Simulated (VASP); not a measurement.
# YS (Fm-3m) in VASP: single point with PBEsol

Aim: the single point of YS with PBEsol.

Everything below comes from runs of VASP 6.6.1. Logs are shortened: lines on timing, memory, paths and dates and some standing lists are left out, and cuts for length are marked.

## (1) The cell of the first run

It takes space group Fm-3m (No. 225, cubic). The conventional cell has a = 5.459 Å, b = 5.459 Å, c = 5.459 Å, α = 90.00°, β = 90.00°, γ = 90.00°. Within 3.6 Å of Y (site symmetry m-3m) lie 6 S at 2.73 Å. S (site symmetry m-3m) has 6 Y at 2.73 Å within 3.6 Å.

## (2) Single point, PBEsol

POSCAR

```
YS
1.0
    0.0000000000      2.7296727855      2.7296727855
    2.7296727855      0.0000000000      2.7296727855
    2.7296727855      2.7296727855      0.0000000000
Y S
1 1
Direct
    0.0000000000      0.0000000000      0.0000000000
    0.5000000000      0.5000000000      0.5000000000
```

INCAR.step1

```
PREC = Accurate
ENCUT = 400
EDIFF = 1E-6
ISMEAR = 0
SIGMA = 0.1
LREAL = False
LASPH = True
NELM = 120
ALGO = Normal
ISIF = 2
LWAVE = False
LCHARG = True
LMAXMIX = 4
GGA = PS
NBANDS = 16
GGA_COMPAT = False
NEDOS = 2001
LORBIT = 11
```

KPOINTS.step1

```
Automatic mesh
0
Gamma
  14 14 14
```

INCAR.step2

```
PREC = Accurate
ENCUT = 400
EDIFF = 1E-6
ISMEAR = -5
SIGMA = 0.1
LREAL = False
LASPH = True
NELM = 120
ALGO = Normal
ISIF = 2
LWAVE = False
LCHARG = False
LMAXMIX = 4
GGA = PS
LORBIT = 10
NEDOS = 1001
ICHARG = 11
GGA_COMPAT = False
```

KPOINTS.step2

```
Automatic mesh
0
Gamma
  21 21 21
```

Potentials or basis: VASP PAW PBE potentials, release 64 (Y_sv, S).

On the command line:

```bash
$ cat potpaw_PBE.64/Y_sv/POTCAR potpaw_PBE.64/S/POTCAR > POTCAR
$ cp INCAR.step1 INCAR
$ cp KPOINTS.step1 KPOINTS
$ mpirun -np 1 vasp_std > vasp.out
$ cp INCAR.step2 INCAR
$ cp KPOINTS.step2 KPOINTS
$ mpirun -np 1 vasp_std > vasp.out
```

OUTCAR:

```text
PREC = Accurate
   ENCUT = 400
   EDIFF = 1E-6
   ISMEAR = -5
   LREAL = False
   LASPH = True
   NELM = 120
   ISIF = 2
   GGA = PS
   LORBIT = 10
   ICHARG = 11

 ion  position               nearest neighbor table
   1  0.000  0.000  0.000-   2 2.73   2 2.73   2 2.73   2 2.73   2 2.73   2 2.73
   2  0.500  0.500  0.500-   1 2.73   1 2.73   1 2.73   1 2.73   1 2.73   1 2.73

  LATTYP: Found a face centered cubic cell.
 ALAT       =     5.4593455710

  Lattice vectors:

 A1 = (   0.0000000000,   2.7296727855,   2.7296727855)
 A2 = (   2.7296727855,   0.0000000000,   2.7296727855)
 A3 = (   2.7296727855,   2.7296727855,   0.0000000000)

Analysis of symmetry for initial positions (statically):
=====================================================================
 Subroutine PRICEL returns:
 Original cell was already a primitive cell.

 Routine SETGRP: Setting up the symmetry group for a
 face centered cubic supercell.

 Subroutine GETGRP returns: Found 48 space group operations
 (whereof 48 operations were pure point group operations)
 out of a pool of 48 trial point group operations.

The static configuration has the point symmetry O_h .

Analysis of symmetry for dynamics (positions and initial velocities):
=====================================================================
 Subroutine PRICEL returns:
 Original cell was already a primitive cell.

 Routine SETGRP: Setting up the symmetry group for a
 face centered cubic supercell.

 Subroutine GETGRP returns: Found 48 space group operations
 (whereof 48 operations were pure point group operations)
 out of a pool of 48 trial point group operations.

The dynamic configuration has the point symmetry O_h .

 Subroutine INISYM returns: Found 48 space group operations
 (whereof 48 operations are pure point group operations),
 and found     1 'primitive' translations

----------------------------------------------------------------------------------------

                                     Primitive cell

  volume of cell :      40.6782

  direct lattice vectors                    reciprocal lattice vectors
     0.000000000  2.729672786  2.729672786    -0.183172138  0.183172138  0.183172138
     2.729672786  0.000000000  2.729672786     0.183172138 -0.183172138  0.183172138
     2.729672786  2.729672786  0.000000000     0.183172138  0.183172138 -0.183172138

  length of vectors
     3.860340274  3.860340274  3.860340274     0.317263449  0.317263449  0.317263449

  position of ions in fractional coordinates (direct lattice)
     0.000000000  0.000000000  0.000000000
     0.500000000  0.500000000  0.500000000

  ion indices of the primitive-cell ions
   primitive index   ion index
                 1           1
                 2           2

----------------------------------------------------------------------------------------

 KPOINTS: Automatic mesh

Automatic generation of k-mesh.
 Grid dimensions read from file:
 generate k-points for:   21   21   21

 Generating k-lattice:

  Cartesian coordinates                     Fractional coordinates (reciprocal lattice)
    -0.008722483  0.008722483  0.008722483     0.047619048  0.000000000  0.000000000
     0.008722483 -0.008722483  0.008722483     0.000000000  0.047619048  0.000000000
     0.008722483  0.008722483 -0.008722483     0.000000000  0.000000000  0.047619048

  Length of vectors
     0.015107783  0.015107783  0.015107783

  Shift w.r.t. Gamma in fractional coordinates (k-lattice)
     0.000000000  0.000000000  0.000000000

 TETIRR: Found   1276 inequivalent tetrahedra from    55566

 Subroutine IBZKPT returns following result:
 ===========================================

 Found    286 irreducible k-points:

 Following reciprocal coordinates:
            Coordinates               Weight
  0.000000  0.000000  0.000000      1.000000
  0.047619  0.000000  0.000000      8.000000
  0.095238  0.000000  0.000000      8.000000
  0.142857  0.000000  0.000000      8.000000
  0.190476  0.000000  0.000000      8.000000
  0.238095  0.000000  0.000000      8.000000
[... 16 lines left out ...]
 -0.428571  0.047619  0.000000     24.000000
 -0.380952  0.047619  0.000000     24.000000
 [... further k-points ...]
   k-points           NKPTS =    286   k-points in BZ     NKDIM =    286   number of bands    NBANDS=     12
   number of dos      NEDOS =   1001   number of ions     NIONS =      2
   total plane-waves  NPLWV =  21952
   dimension x,y,z NGX =    28 NGY =   28 NGZ =   28
   dimension x,y,z NGXF=    56 NGYF=   56 NGZF=   56
   ions per type =               1   1
   NGX,Y,Z   is equivalent  to a cutoff of  12.06, 12.06, 12.06 a.u.
   NGXF,Y,Z  is equivalent  to a cutoff of  24.12, 24.12, 24.12 a.u.
 SYSTEM =  unknown system
   PREC   = accura    normal or accurate (medium, high low for compatibility)
   ISTART =      0    job   : 0-new  1-cont  2-samecut
   ICHARG =     11    charge: 1-file 2-atom 10-const
   ISPIN  =      1    spin polarized calculation?
   LNONCOLLINEAR =      F non collinear calculations
   LSORBIT =      F    spin-orbit coupling
   LASPH  =      T    aspherical Exc in radial PAW
   ENCUT  =  400.0 eV  29.40 Ry    5.42 a.u.   6.30  6.30  6.30*2*pi/ulx,y,z
   NELM   =    120;   NELMIN=  2; NELMDL=  0     # of ELM steps
   EDIFF  = 0.1E-05   stopping-criterion for ELM
   LREAL  =      F    real-space projection
   EDIFFG = 0.1E-04   stopping-criterion for IOM
   NSW    =      0    number of steps for IOM
   IBRION =     -1    ionic relax: 0-MD 1-quasi-New 2-CG
   NFREE  =      0    steps in history (QN), initial steepest desc. (CG)
   ISIF   =      2    stress and relaxation
   ISYM   =      2    0-nonsym 1-usesym 2-fastsym
   POTIM  = 0.5000    time-step for ionic-motion
   TEBEG  =    0.0;   TEEND  =   0.0 temperature during run
   PSTRESS=    0.0 pullay stress
   NELECT =      17.0000    total number of electrons
   NUPDOWN=      -1.0000    fix difference up-down
   EMIN   =  10.00;   EMAX   =-10.00  energy-range for DOS
   EFERMI =   0.00;   METHOD = LEGACY
   ISMEAR =    -5;   SIGMA  =   0.10  broadening in eV -4-tet -1-fermi 0-gaus
   EFERMI_NEDOS =   21; number of points for ismear=-14 and -15
   IALGO  =     38    algorithm
   IMIX   =      4    mixing-type and parameters
     AMIX     =   0.40;   BMIX     =  1.00
     AMIX_MAG =   1.60;   BMIX_MAG =  1.00
  volume/ion in A,a.u.               =      20.34       137.26
  Fermi-wavevector in a.u.,A,eV,Ry     =   1.223969  2.312967 20.382902  1.498101
  Thomas-Fermi vector in A             =   2.359061
   LORBIT       =     10    0 simple, 1 ext, 2 COOP (PROOUT), +10 PAW based schemes
   GGA     = PS    functional components
   LHFCALC =     F    Hartree Fock is set to
   AEXX    =    0.0000 exact exchange contribution
   IVDW    =     0    specifies the selected vdW correction
   LEPSILON=     F    determine dielectric tensor
   LRPA    =     F    only Hartree local field effects (RPA)
 non-spin polarized calculation
 Fermi weights with tetrahedron method with Bloechl corrections
  energy-cutoff  :      400.00
  volume of cell :       40.68
 maximum number of plane-waves:       757
 NGX is ok and might be reduce to    28

 number of electron      16.9999998 magnetization

 Free energy of the ion-electron system (eV)
  ---------------------------------------------------
  ext. energy  EPLUGINS =         0.00000000
  ---------------------------------------------------
  free energy    TOTEN  =       -15.47360557 eV

  energy without entropy =      -15.47360557  energy(sigma->0) =      -15.47360557

 E-fermi :   6.8639     XC(G=0): -10.7551

 val. band max:        6.8509430676   @ k =  -0.1429   0.0476   0.0000
 cond. band min:       6.8340411115   @ k =  -0.0952   0.0476   0.0000
 fundamental gap:     -0.0169019561
 Fermi energy:         6.8638856632

 k-point     1 :       0.0000    0.0000    0.0000
  band No.  band energies     occupation
      1     -36.3466      2.00000
      2     -16.3059      2.00000
      3     -16.3059      2.00000
      4     -16.3059      2.00000
      5      -8.2899      2.00000
      6       3.4700      2.00000
      7       3.4700      2.00000
      8       3.4700      2.00000
      9       6.6473      2.00000
     10       6.6474      2.00000
     11       6.6474      2.00000
     12       7.5095      0.00000

 k-point     2 :       0.0476    0.0000    0.0000
  band No.  band energies     occupation
      1     -36.3458      2.00000
      2     -16.3175      2.00000
      3     -16.3067      2.00000
      4     -16.3067      2.00000
      5      -8.2620      2.00000
      6       3.3237      2.00000
      7       3.3942      2.00000
      8       3.3942      2.00000
      9       6.6838      2.00000
     10       6.6976      2.07162
     11       6.6976      2.37683
     12       7.6231      0.00000

 k-point     3 :       0.0952    0.0000    0.0000
  band No.  band energies     occupation
      1     -36.3437      2.00000
      2     -16.3510      2.00000
      3     -16.3090      2.00000
      4     -16.3090      2.00000
      5      -8.1803      2.00000
      6       2.9443      2.00000
      7       3.1942      2.00000
      8       3.1942      2.00000
      9       6.7611      2.00000
     10       6.8370      1.14785
     11       6.8370      0.45892
     12       7.9466      0.00000

 k-point     4 :       0.1429    0.0000    0.0000
  band No.  band energies     occupation
      1     -36.3405      2.00000
      2     -16.4027      2.00000
      3     -16.3126      2.00000
      4     -16.3126      2.00000
      5      -8.0509      2.00000
      6       2.4400      2.00000
      7       2.9252      2.00000
      8       2.9252      2.00000
      9       6.8500      1.85507
     10       7.0508     -0.04640
     11       7.0508     -0.00012
     12       8.4355      0.00000

 k-point     5 :       0.1905    0.0000    0.0000
  band No.  band energies     occupation
      1     -36.3363      2.00000
      2     -16.4670      2.00000
      3     -16.3171      2.00000
      4     -16.3171      2.00000
      5      -7.8833      2.00000
      6       1.8922      2.00000
      7       2.6352      2.00000
      8       2.6352      2.00000
      9       6.9612     -0.03502
     10       7.3329      0.00000
     11       7.3329      0.00000
     12       9.0401      0.00000
[... 228 lines left out ...]
      1     -36.3142      2.00000
      2     -16.7729      2.00000
      3     -16.3451      2.00000
      4     -16.3438      2.00000
      5      -6.9429      2.00000
      6      -0.2582      2.00000
      7       1.5662      2.00000
      8       1.6080      2.00000
      9       8.5384      0.00000
     10       9.6525      0.00000
     11       9.7069      0.00000
     12       9.8357      0.00000

 k-point    22 :      -0.4762    0.0476    0.0000
  band No.  band energies     occupation
      1     -36.3138      2.00000
      2     -16.7793      2.00000
      3     -16.3476      2.00000
      4     -16.3424      2.00000
      5      -6.9196      2.00000
      6      -0.3008      2.00000
      7       1.5665      2.00000
      8       1.5697      2.00000
      9       8.7637      0.00000
     10       9.5505      0.00000
     11       9.6722      0.00000
     12       9.9081      0.00000

 k-point    23 :      -0.4286    0.0476    0.0000
  band No.  band energies     occupation
      1     -36.3147      2.00000
      2     -16.7666      2.00000
      3     -16.3484      2.00000
      4     -16.3394      2.00000
      5      -6.9647      2.00000
      6      -0.2183      2.00000
      7       1.5863      2.00000
      8       1.6233      2.00000
      9       8.4628      0.00000
     10       9.3815      0.00000
     11       9.6901      0.00000
     12      10.0446      0.00000

 k-point    24 :      -0.3810    0.0476    0.0000
  band No.  band energies     occupation
      1     -36.3170      2.00000
      2     -16.7356      2.00000
      3     -16.3476      2.00000
      4     -16.3352      2.00000
      5      -7.0720      2.00000
      6      -0.0168      2.00000
      7       1.6578      2.00000
      8       1.7351      2.00000
      9       8.0472      0.00000
     10       8.9574      0.00000
     11       9.4334      0.00000
     12      10.4665      0.00000

 [... further k-points ...]

------------------------ aborting loop because EDIFF is reached ----------------------------------------

  FORCE on cell =-STRESS in cart. coord.  units (eV):
  Direction    XX          YY          ZZ          XY          YZ          ZX
  --------------------------------------------------------------------------------------
  -------------------------------------------------------------------------------------
  Total       -0.0178650     -0.0178650     -0.0178650      0.0000000     -0.0000000     -0.0000000
  in kB       -0.7036428     -0.7036428     -0.7036428      0.0000000     -0.0000000     -0.0000000
  external PRESSURE =      -0.7036428 kB  Pullay stress =       0.0000000 kB

 VOLUME and BASIS-vectors are now :
 -----------------------------------------------------------------------------
  energy-cutoff  :      400.00
  volume of cell :       40.68
      direct lattice vectors                 reciprocal lattice vectors
     0.000000000  2.729672786  2.729672786    -0.183172138  0.183172138  0.183172138
     2.729672786  0.000000000  2.729672786     0.183172138 -0.183172138  0.183172138
     2.729672786  2.729672786  0.000000000     0.183172138  0.183172138 -0.183172138

 POSITION                                       TOTAL-FORCE (eV/Angst)
 -----------------------------------------------------------------------------------
      0.00000      0.00000      0.00000         0.000000      0.000000      0.000000
      2.72967      2.72967      2.72967         0.000000      0.000000     -0.000000
 -----------------------------------------------------------------------------------
    total drift:                                0.000000      0.000000      0.000000

  FREE ENERGIE OF THE ION-ELECTRON SYSTEM (eV)
  ---------------------------------------------------
  free  energy   TOTEN  =       -15.4736055729 eV

  energy  without entropy=      -15.4736055729  energy(sigma->0) =      -15.47360557

 total charge

# of ion       s       p       d       f       tot
--------------------------------------------------
    1        2.153   6.341   1.159   0.068   9.720
    2        1.307   2.456   0.000   0.000   3.762
--------------------------------------------------
tot          3.460   8.796   1.159   0.068  13.482
```

Wall time 3.1 min (1 thread of AMD EPYC 7R13, shared host); peak memory 0.25 GiB.

What came out:

* Valence electrons inside the program's atomic spheres: Y 9.72; S 3.76

Caveat: the PAW data sets were made with another functional, which shifts forces and pressure a little; an odd number of electrons without spin polarisation forces a metal; a magnetic or distorted state may lie lower.
